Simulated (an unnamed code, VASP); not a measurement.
# SnS2 (Berndtite-2T): VASP beside the unnamed code

One calculation is typed for both programs; each brings its own data sets and cutoff. How far apart do they land?

Program: the unnamed code. Level of theory: plane waves, with VASP 6.6.1 beside it; band structure at PBE0 and band structure at HSE06, spin-orbit coupling. Results are calculated unless marked as measured.

The database entry behind the starting cell differs from later determinations by our own check (c about 0.5 % short), so it need not match the best structure at ambient conditions.

## Step 1: Set-up

It takes space group P-3m1 (No. 164, trigonal). Conventional cell: a = 3.639 Å, b = 3.639 Å, c = 5.868 Å, α = 90.00°, β = 90.00°, γ = 120.00°. Sn has 6 S at 2.56 Å nearest. Nearest to S lie 3 Sn at 2.56 Å. Farther neighbours and most contacts between anions are not listed.

## Step 2: unnamed code: band structure, PBE0

The unnamed code runs on its default PAW (the set named soft_2) files.

The same path points are solved in both programs, so levels can be compared one by one.

File input.yaml:

```yaml
crystal:
  lattice:
    - [3.639, 0.0, 0.0]
    - [-1.8195, 3.1514664444, 0.0]
    - [0.0, 0.0, 5.868]
  atoms:
    - { symbol: Sn, position: [0.0, 0.0, 0.0] }
    - { symbol: S, position: [0.3333333333, 0.6666666667, 0.25] }
    - { symbol: S, position: [0.6666666667, 0.3333333333, 0.75] }
hamiltonian:
  xc: pbe0
  pseudopotentials: { kind: paw }
kpoints:
  mp_grid: { grid: [4, 4, 3] }
  band_path:
    path:
      - [0.0, 0.0, 0.0]
      - [0.4, 0.0, 0.0]
      - [0.4, 0.2, 0.0]
      - [0.2, 0.2, 0.0]
      - [0.06667, 0.06667, 0.0]
      - [0.0, 0.0, 0.1]
      - [0.0, 0.0, 0.5]
      - [0.4, 0.0, 0.5]
      - [0.4, 0.2, 0.5]
      - [0.2, 0.2, 0.5]
      - [0.5, 0.0, 0.4]
      - [0.5, 0.0, 0.3]
      - [0.33333, 0.33333, 0.0]
      - [0.33333, 0.33333, 0.5]
    npoints: 1
scf:
  occupations: { method: gaussian, width: 0.02 }
  n_extra_bands: 7
output:
  forces: true
  stress: true
  eigenvalues: true
```

Launch:

```
$ dft run input.yaml --threads 4 --pin off --max-ram 9216MiB --backend cpu --events-out ev --progress --plain --runs-dir out
```

Numbers of over 12 decimals in the logs are rounded to 6 here.

Log:

```text
Warning: output.stress: scf.convergence.dr2_threshold = 1e-7 eV (the SCF's general default) is looser than the 3e-10 eV advised for a printed stress (1e-10 eV for each atom of the cell: 3). What an SCF threshold leaves in a stress goes as its square root, and in the free energy as the threshold itself, and one threshold admits the most on a small cell: [figures from the program's tests cut] Set scf.convergence.dr2_threshold to 3e-10 eV or tighter. The threshold is an SCF's pass mark: one that does not reach it within its budget of iterations ends unconverged, or closes short of it on a stop that the run arms, and scf.convergence.dr2_threshold's page says what that costs each kind of run
Warning: output.stress: scf.exx.energy_threshold = 1e-6 eV is looser than the 3e-8 eV advised for a stress under a hybrid functional (1e-8 eV for each atom of the cell: 3). Every SCF of the exchange loop can meet its threshold on dr2 while the loop round them stops early: no threshold on dr2 bounds what that leaves in the stress. Set scf.exx.energy_threshold to 3e-8 eV or tighter. The threshold is the loop's pass mark: a loop that does not reach it within its budget of cycles ends unconverged, and scf.exx.energy_threshold's page has the law
scf.n_extra_bands = 7 over 13 filled bands (N_el = 26.0): the run solves 20 bands
Engine: dft, aarch64-unknown-linux-gnu
Pseudopotentials: kind: paw
Pseudopotential: Sn, paw, valence charge 14, recommended cutoff 420 eV (normal), Sn.paw
Pseudopotential: S, paw, valence charge 6, recommended cutoff 420 eV (normal), S.paw
Functional definition: PBE0
  parameter a = 0.25
  parameter kappa = 0.804
  parameter beta = 0.066725
  exchange = (1 - a)*pbe_x(kappa = kappa, mu = beta*pi^2/3) + a*exact_x
  correlation = pbe_c(beta = beta)
Crystal: 3 atoms, lattice volume = 67.295 Å³
Basis set: ecut = 420 eV, 1315 PW (Γ), exchange–correlation on 50×50×80 points (8 copies of the dense FFT grid, shifted against one another)
Bands: 20, of which v1, the nominal top of the filled ones, is band 13 counted from 1 (12 counted from 0)
Symmetry: 12 space group operations
Space group: P-3m1 (ITA 164), of the structure as read, at distance tolerance 4.1e-5 Å
k-points: 9 of 48
Non-local potential: Sn, projectors of the file, l = 0: 2, l = 1: 2, l = 2: 2, l = 3: 2
Non-local potential: S, projectors of the file, l = 0: 2, l = 1: 2, l = 2: 2
PAW form: soft (Blöchl's): semilocal exchange-correlation on the pseudo side does not see the compensation charge
PAW frozen core: Sn, regenerated for the run's functional, and the local potential with it (the file was generated under x = pbe(κ = 0.804, μ = 0.219515), c = pbe(β = 0.066725))
PAW frozen core: S, regenerated for the run's functional, and the local potential with it (the file was generated under x = pbe(κ = 0.804, μ = 0.219515), c = pbe(β = 0.066725))
PAW one-centre angular grid: Sn, 590 points (default); XC on 64 Gauss nodes
PAW one-centre angular grid: S, 110 points (default); XC on 64 Gauss nodes
Initial density: superposition of atomic densities (neutral atoms: chi_scale 0, normalization atom), corrected by the library's trained network
Initial wavefunctions: pseudopotential atomic-orbital guess
Functional: x = pbe(κ = 0.804, μ = 0.219515), c = pbe(β = 0.066725), warm-up for x = 0.75 pbe(κ = 0.804, μ = 0.219515) + 0.25 exact, c = pbe(β = 0.066725)
SCF iter   1: F=—  HF=-7829.319369 eV  |F-HF|=—  |Δ(HF+E_count)|=         —  Δρ=1.33e-3  dr2=1.21e-3  ethr=1.77e-3  ⟨swp⟩=13.8  Hψ=955  notcnv=0
preconditioner: auto → none  [insulator: Δε(μ)=1.424 eV  Ē_g=17.800 eV  σ=0.020 eV  W_gap=1.00  n_scr=22 (ndim 8)  ℏωp=23.1 eV  f_vac=0.022  D(μ)=0.00/eV (n_scr^D=0)]
SCF iter   2: F=—  HF=-7829.319712 eV  |F-HF|=—  |Δ(HF+E_count)|=   3.43e-4  Δρ=7.42e-4  dr2=2.89e-4  ethr=4.64e-6  ⟨swp⟩=5.1  Hψ=593  notcnv=0  defer=5
SCF iter   3: F=-7829.319831 eV  HF=-7829.319836 eV  |F-HF|=5.48e-6  |Δ(HF+E_count)|=   1.24e-4  Δρ=3.92e-4  dr2=1.12e-4  ethr=1.11e-6  ⟨swp⟩=3.3  Hψ=361  notcnv=0  defer=1
SCF 1 stopped early in 3 iterations: F = -7829.319831 eV  dr2 = 1.12e-4
  greatest PAW one-centre occupation: 0.993 electrons in one spin orbital (limit 2), on the Sn atom at site 0 (counted from 0), in its partial waves of l = 2
Initial density: handed on by an earlier stage of this run
Initial wavefunctions: those handed on with the density
Functional: x = 0.75 pbe(κ = 0.804, μ = 0.219515) + 0.25 exact, c = pbe(β = 0.066725)
Frozen-core exchange: fock
SCF iter   1: F=—  HF=-7834.216199 eV  |F-HF|=—  |Δ(HF+E_count)|=         —  Δρ=6.06e-3  dr2=1.75e-2  ethr=4.31e-6  ⟨swp⟩=7.1  Hψ=885  notcnv=0
preconditioner: auto → none  [insulator: Δε(μ)=2.995 eV  Ē_g=20.687 eV  σ=0.020 eV  W_gap=1.00  n_scr=22 (ndim 8)  ℏωp=23.1 eV  f_vac=0.023  D(μ)=0.00/eV (n_scr^D=0)]
SCF iter   2: F=—  HF=-7834.211761 eV  |F-HF|=—  |Δ(HF+E_count)|=   4.44e-3  Δρ=2.70e-3  dr2=5.01e-3  ethr=4.31e-6  ⟨swp⟩=4.0  Hψ=555  notcnv=0
SCF iter   3: F=—  HF=-7834.223806 eV  |F-HF|=—  |Δ(HF+E_count)|=   1.20e-2  Δρ=1.84e-3  dr2=2.54e-3  ethr=4.31e-6  ⟨swp⟩=4.0  Hψ=563  notcnv=0
iter 4 solved again at ethr=6.93e-8 eV; its pass at ethr=4.31e-6 eV (dr2=1.80e-5 eV) is discarded
SCF iter   4: F=—  HF=-7834.223101 eV  |F-HF|=—  |Δ(HF+E_count)|=   7.05e-4  Δρ=1.89e-4  dr2=9.43e-5  ethr=6.93e-8  ⟨swp⟩=3.0  Hψ=760  notcnv=0
SCF iter   5: F=—  HF=-7834.223445 eV  |F-HF|=—  |Δ(HF+E_count)|=   3.44e-4  Δρ=2.03e-4  dr2=5.15e-5  ethr=6.93e-8  ⟨swp⟩=4.0  Hψ=463  notcnv=0
SCF iter   6: F=-7834.223430 eV  HF=-7834.223433 eV  |F-HF|=2.51e-6  |Δ(HF+E_count)|=   1.27e-5  Δρ=3.91e-5  dr2=4.42e-6  ethr=6.93e-8  ⟨swp⟩=4.0  Hψ=373  notcnv=0
SCF 2 stopped early in 6 iterations: F = -7834.223430 eV  dr2 = 4.42e-6
  Residual-converged pass: ⟨swp⟩=4.3  Hψ=481  notcnv=0  max |occ|·‖R‖ = 6.2e-6 eV (tolerance 6.7e-6 eV)  dr2=4.49e-6  dr2_onsite=4.34e-8  max |Δocc| = 0.0e0
hybrid outer 1: dexx = +1.471e-2 eV, tail = 4.73e-5 eV
Frozen-core exchange: fock
SCF iter   1: F=—  HF=-7834.223306 eV  |F-HF|=—  |Δ(HF+E_count)|=         —  Δρ=2.22e-5  dr2=4.12e-7  ethr=9.10e-7  ⟨swp⟩=4.1  Hψ=430  notcnv=0
preconditioner: auto → none  [insulator: Δε(μ)=3.029 eV  Ē_g=20.740 eV  σ=0.020 eV  W_gap=1.00  n_scr=22 (ndim 8)  ℏωp=23.1 eV  f_vac=0.024  D(μ)=0.00/eV (n_scr^D=0)]
SCF iter   2: F=—  HF=-7834.223307 eV  |F-HF|=—  |Δ(HF+E_count)|=   7.61e-7  Δρ=1.43e-5  dr2=1.03e-7  ethr=1.29e-9  ⟨swp⟩=4.1  Hψ=510  notcnv=0
SCF iter   3: F=—  HF=-7834.223307 eV  |F-HF|=—  |Δ(HF+E_count)|=   2.39e-8  Δρ=5.81e-6  dr2=1.12e-8  ethr=3.36e-10  ⟨swp⟩=3.1  Hψ=350  notcnv=0
SCF iter   4: F=—  HF=-7834.223307 eV  |F-HF|=—  |Δ(HF+E_count)|=   3.54e-8  Δρ=1.60e-6  dr2=3.97e-9  ethr=2.73e-11  ⟨swp⟩=4.4  Hψ=532  notcnv=0  defer=1
SCF iter   5: F=-7834.223307 eV  HF=-7834.223307 eV  |F-HF|=1.36e-11  |Δ(HF+E_count)|=   1.32e-9  Δρ=2.56e-7  dr2=1.02e-10  ethr=1.43e-11  ⟨swp⟩=3.0  Hψ=335  notcnv=0
SCF 3 converged in 5 iterations: F = -7834.223307 eV  dr2 = 1.02e-10
  Residual-converged pass: ⟨swp⟩=3.8  Hψ=421  notcnv=0  max |occ|·‖R‖ = 5.4e-7 eV (tolerance 5.4e-7 eV)  dr2=1.02e-10  dr2_onsite=1.04e-11  max |Δocc| = 0.0e0
hybrid outer 2: dexx = +5.905e-7 eV, tail = 7.58e-9 eV, Δε = 2.34e-3 eV (about 5.14e-5 eV left of the loop's levels), ΔF = 5.48e-3 eV/Å (tail 5.61e-4)
NSCF: frozen V_eff on 14 k-points
hybrid SCF converged: 2 outer / 11 inner (+3 warm-up), last move |dexx| = 5.90e-7 eV, tail = 7.58e-9 eV
Stability not checked: this state was not tested for a lower state beside it, because the functional holds exact exchange (a hybrid, or Hartree-Fock), whose exchange loop this test does not read (fock_operator; see scf.lower_state_search)
Free energy (F): -7834.223307 eV
Frozen-core exchange: fock
Harris-Foulkes:  -7834.223307 eV  (|F-HF|=1.36e-11)
Internal energy: -7834.223307 eV  (E = F + TS)
E sigma→0 (E₀):  -7834.223307 eV
Fermi energy:    7.166277 eV
--- Per-component energies (eV) ---
  E_band       = -169.610472
  E_kinetic    = 400.571258
  E_local      = -1576.046053  (includes V_loc(G=0)·N_el)
  E_nonlocal   = 26.036151
  E_hartree    = 839.344689
  E_xc         = -440.617515
  E_vxc        = -207.897989  (∫ρ·V_xc dr)
  E_exx        = -69.938335  (= α·E_x^exact, valence–valence)
  E_paw        = -5414.012934  (= ΣΔE_a)
  E_vpaw       = -351.086490  (= ΣTr[D̂ρ^β])
  E_aug_tail   = 0.000002  (compensation charges beyond the density's cutoff)
  E_ewald      = -1599.657904
  E_core_change = 0.097335  (= ΣΔE_core)
  E_smearing   = -0.000000  (= −TS)
  E_closure    = 0.000000  (closes the sum)
  Σ components = -7834.223307   (vs F -7834.223307, Δ=0.00e0)
--- Forces (eV/Å), atoms counted from 1 ---
  atom   1  Sn     0.00000000     0.00000000     0.00000000
  atom   2  S      0.00000000     0.00000000    -0.29861078
  atom   3  S      0.00000000    -0.00000000     0.29861078
  max |Σ_I F_I| component: 5.55e-17 eV/Å
--- Stress (GPa, compression-positive) ---
        1.566740       0.000000       0.000000
        0.000000       1.566740      -0.000000
        0.000000      -0.000000       0.298001
  P = ⅓ Tr σ = 1.1438 GPa (11.438 kbar)
--- Band table (eV; the first three rows and the last of 9) ---
  k-point 0: bands = [... 9 lower, 4.9663, 5.3041, 5.3041, 5.6517, 9.3069, 10.9973, 12.9600, 12.9600, ... 3 higher]
  k-point 1: bands = [... 9 lower, 4.8878, 4.8878, 5.4220, 5.4220, 10.2900, 11.0721, 12.7350, 12.7350, ... 3 higher]
  k-point 2: bands = [... 9 lower, 3.3071, 3.6193, 5.4501, 5.5477, 9.9782, 12.1509, 13.7754, 13.8551, ... 3 higher]
  k-point 8: bands = [... 9 lower, 1.8361, 2.7289, 4.4841, 5.3345, 10.1319, 12.7598, 13.8181, 14.6752, ... 3 higher]
```

Wall time 22 s (4 threads of Arm Neoverse V2, shared host); peak memory 0.76 GiB; 80 s of CPU time.

## Step 3: VASP: band structure, PBE0

The same cell, functional, mesh and smearing now go to VASP, with its own data sets and cutoff.

Lines of VASP's logs that name or quote its potential files are left out.

File INCAR:

```
SYSTEM = SnS2
PREC = Accurate
ENCUT = 400
EDIFF = 1E-06
NELM = 100
ISMEAR = 0
SIGMA = 0.02
LREAL = .FALSE.
ALGO = Normal
LHFCALC = .TRUE.
AEXX = 0.25
GGA = PE
LASPH = .TRUE.
NBANDS = 19
PRECFOCK = Fast
HFRCUT = -1
LORBIT = 11
LWAVE = .FALSE.
LCHARG = .FALSE.
KPAR = 4
```

File POSCAR:

```
SnS2
1.0
    3.6390000000      0.0000000000      0.0000000000
   -1.8195000000      3.1514664444      0.0000000000
    0.0000000000      0.0000000000      5.8680000000
Sn S
1 2
Direct
    0.0000000000      0.0000000000      0.0000000000
    0.3333333333      0.6666666667      0.2500000000
    0.6666666667      0.3333333333      0.7500000000
```

File KPOINTS:

```
Automatic mesh
0
Gamma
4 4 3
0 0 0
```

File KPOINTS_OPT:

```
Line mode
6
Line-mode
Reciprocal
  0.00000000   0.00000000   0.00000000 GAMMA
  0.50000000   0.00000000   0.00000000 M

  0.50000000   0.00000000   0.00000000 M
  0.33333333   0.33333333   0.00000000 K

  0.33333333   0.33333333   0.00000000 K
  0.00000000   0.00000000   0.00000000 GAMMA

  0.00000000   0.00000000   0.00000000 GAMMA
  0.00000000   0.00000000   0.50000000 A

  0.00000000   0.00000000   0.50000000 A
  0.50000000   0.00000000   0.50000000 L

  0.50000000   0.00000000   0.50000000 L
  0.33333333   0.33333333   0.50000000 H

  0.33333333   0.33333333   0.50000000 H
  0.00000000   0.00000000   0.50000000 A

  0.50000000   0.00000000   0.50000000 L
  0.50000000   0.00000000   0.00000000 M

  0.33333333   0.33333333   0.00000000 K
  0.33333333   0.33333333   0.50000000 H
```

The projector-augmented-wave data sets are Sn_d and S (PBE family, release 64).

Launch:

```
$ mpirun -np 4 vasp_std
```

Log:

```text
[banner, memory and clock lines left out]
running    4 mpi-ranks, on    1 nodes
 distrk:  each k-point on    1 cores,    4 groups
 distr:  one band on    1 cores,    1 groups

 POSCAR found type information on POSCAR SnS
 POSCAR found :  2 types and       3 ions
 LDA part: xc-table for (Slater+PW92), standard interpolation
 found WAVECAR, reading the header
 POSCAR, INCAR and KPOINTS ok, starting setup
 FFT: planning ... GRIDC
 FFT: planning ... GRID_SOFT
 FFT: planning ... GRID
 HFRCUT set to (new)   9.170207
 reading WAVECAR
 the WAVECAR file was read successfully
 initial charge from wavefunction
 entering main loop
       N       E                     dE             d eps       ncg     rms          rms(c)
DAV:   1    -0.176553015160E+02   -0.17655E+02   -0.50771E-01   379   0.583E+00    0.154E+00
DAV:   2    -0.176680298102E+02   -0.12728E-01   -0.46558E-02   374   0.131E+00    0.103E+00
DAV:   3    -0.176672231445E+02    0.80667E-03   -0.36546E-03   528   0.445E-01    0.656E-01
DAV:   4    -0.176669488964E+02    0.27425E-03   -0.59024E-04   413   0.169E-01    0.379E-01
DAV:   5    -0.176668577196E+02    0.91177E-04   -0.98770E-05   391   0.826E-02    0.215E-01
DAV:   6    -0.176668223402E+02    0.35379E-04   -0.32886E-05   400   0.492E-02    0.119E-01
DAV:   7    -0.176668124786E+02    0.98616E-05   -0.12862E-05   408   0.264E-02    0.684E-02
DAV:   8    -0.176668095660E+02    0.29126E-05   -0.22838E-06   339   0.119E-02    0.411E-02
DAV:   9    -0.176668085873E+02    0.97872E-06   -0.54656E-07   198   0.704E-03
   1 F= -.17666809E+02 E0= -.17666809E+02  d E =-.602432E-16
 Start KPOINTS_OPT (optional k-point list driver)
k-point batch [1-9\54]
       N       E                     dE             ncg
DAV:   1     0.336364807936E+03   -0.42483E+04      351
DAV:   2    -0.165733352142E+04   -0.19937E+04      369
DAV:   3    -0.192133275630E+04   -0.26400E+03      399
DAV:   4    -0.193895115164E+04   -0.17618E+02      405
DAV:   5    -0.193936407537E+04   -0.41292E+00      491
DAV:   6    -0.193937052578E+04   -0.64504E-02      468
DAV:   7    -0.193937061421E+04   -0.88429E-04      521
DAV:   8    -0.193937061505E+04   -0.83550E-06      382
[...]
k-point batch [46-54\54]
       N       E                     dE             ncg
DAV:   1     0.905140791802E+02   -0.73096E+04      356
DAV:   2    -0.177894099048E+04   -0.18695E+04      359
DAV:   3    -0.199491906411E+04   -0.21598E+03      394
DAV:   4    -0.200432645697E+04   -0.94074E+01      443
DAV:   5    -0.200458032789E+04   -0.25387E+00      513
DAV:   6    -0.200458443572E+04   -0.41078E-02      484
DAV:   7    -0.200458449035E+04   -0.54628E-04      532
DAV:   8    -0.200458449084E+04   -0.49414E-06      393
```

Parts of OUTCAR (step 3):

```text
ion  position               nearest neighbor table
   1  0.000  0.000  0.000-   2 2.56   3 2.56   3 2.56   2 2.56   3 2.56   2 2.56
   2  0.333  0.667  0.250-   1 2.56   1 2.56   1 2.56
   3  0.667  0.333  0.750-   1 2.56   1 2.56   1 2.56

  LATTYP: Found a hexagonal cell.
 ALAT       =     3.6390000000
 C/A-ratio  =     1.6125309151

 Subroutine GETGRP returns: Found 12 space group operations
 (whereof 12 operations were pure point group operations)

The static configuration has the point symmetry D_3d.

 Found      9 irreducible k-points:

   k-points           NKPTS =      9   k-points in BZ     NKDIM =     48   number of bands    NBANDS=     19

   dimension x,y,z NGX =    24 NGY =   24 NGZ =   40
   dimension x,y,z NGXF=    48 NGYF=   48 NGZF=   80

   ENCUT  =  400.0 eV  29.40 Ry    5.42 a.u.   5.93  5.93  9.57*2*pi/ulx,y,z

   NELECT =      26.0000    total number of electrons

 k-points in reciprocal lattice and weights: Automatic mesh
   0.00000000  0.00000000  0.00000000       0.021
   0.25000000  0.00000000  0.00000000       0.125
   0.50000000  0.00000000  0.00000000       0.062
   0.25000000  0.25000000  0.00000000       0.125
   0.00000000  0.00000000  0.33333333       0.042
   0.25000000  0.00000000  0.33333333       0.125
   0.00000000  0.25000000  0.33333333       0.125
   0.50000000  0.00000000  0.33333333       0.125
   0.25000000  0.25000000  0.33333333       0.250

  exchange ACFDT corr.  =         0.00000000  see jH, gK, PRB 81, 115126

 average (electrostatic) potential at core
       1 -95.4112       2 -81.6590       3 -81.6590

 E-fermi :   3.9123

 k-point     1 :       0.0000    0.0000    0.0000
  band No.  band energies     occupation
    ...
      9       3.0987      2.00000
     10       3.0987      2.00000
     11       3.4338      2.00000
     12       3.4338      2.00000
     13       3.8046      2.00000
     14       7.4997      0.00000
     15       9.1896      0.00000
     16      11.1293      0.00000
     17      11.1293      0.00000
     18      14.6535      0.00000
    ...

 k-point     2 :       0.2500    0.0000    0.0000
  band No.  band energies     occupation
    ...
      9      -0.0007      2.00000
     10       1.4638      2.00000
     11       1.7565      2.00000
     12       3.5909      2.00000
     13       3.6778      2.00000
     14       8.1437      0.00000
     15      10.3272      0.00000
     16      11.9268      0.00000
     17      12.0148      0.00000
     18      12.8941      0.00000
    ...

 k-point     3 :       0.5000    0.0000    0.0000
  band No.  band energies     occupation
    ...
      9      -1.0100      2.00000
     10       0.7419      2.00000
     11       0.9930      2.00000
     12       2.7086      2.00000
     13       3.5231      2.00000
     14       7.1142      0.00000
     15      10.0590      0.00000
     16      11.4666      0.00000
     17      11.8456      0.00000
     18      13.5166      0.00000
    ...

  energy-cutoff  :      400.00
  volume of cell :       67.30
      direct lattice vectors                 reciprocal lattice vectors
     3.639000000  0.000000000  0.000000000     0.274800769  0.158656298  0.000000000
    -1.819500000  3.151466444  0.000000000     0.000000000  0.317312596  0.000000000
     0.000000000  0.000000000  5.868000000     0.000000000  0.000000000  0.170415815

 POSITION                                       TOTAL-FORCE (eV/Angst)
 -----------------------------------------------------------------------------------
      0.00000      0.00000      0.00000        -0.000000     -0.000000     -0.000000
     -0.00000      2.10098      1.46700         0.000000     -0.000000     -0.307421
      1.81950      1.05049      4.40100        -0.000000      0.000000      0.307421
 -----------------------------------------------------------------------------------
    total drift:                               -0.000002     -0.000002      0.000001

  FREE ENERGIE OF THE ION-ELECTRON SYSTEM (eV)
  ---------------------------------------------------
  free  energy   TOTEN  =       -17.6668085873 eV

  energy  without entropy=      -17.6668085873  energy(sigma->0) =      -17.66680859

 total charge
# of ion       s       p       d       tot
------------------------------------------
    1        0.993   1.067  10.168  12.228
    2        1.355   2.368   0.000   3.723
    3        1.355   2.368   0.000   3.723
--------------------------------------------------
tot          3.703   5.803  10.168  19.673

[... 3 further parts left out ...]
```

The k-mesh is coarse for unscreened exact exchange, which converges slowly with it. Spin-orbit coupling is off here; with elements this heavy it splits and shifts levels by tenths of an eV or more.

(Continued in part 2 of 2.)

[Lines on the potential files, build, host, timing and source positions are cut from VASP's logs without a mark.]

[Logs are printed without paths, hosts, clocks, repeated set-up lines and the standing remarks that a program may print on its own settings, such as how far it seeks lower states.]

[Hosts, paths, dates, database ids (printed as entryN), source tags and the programs' standing remarks are cut or masked in the printed files.]
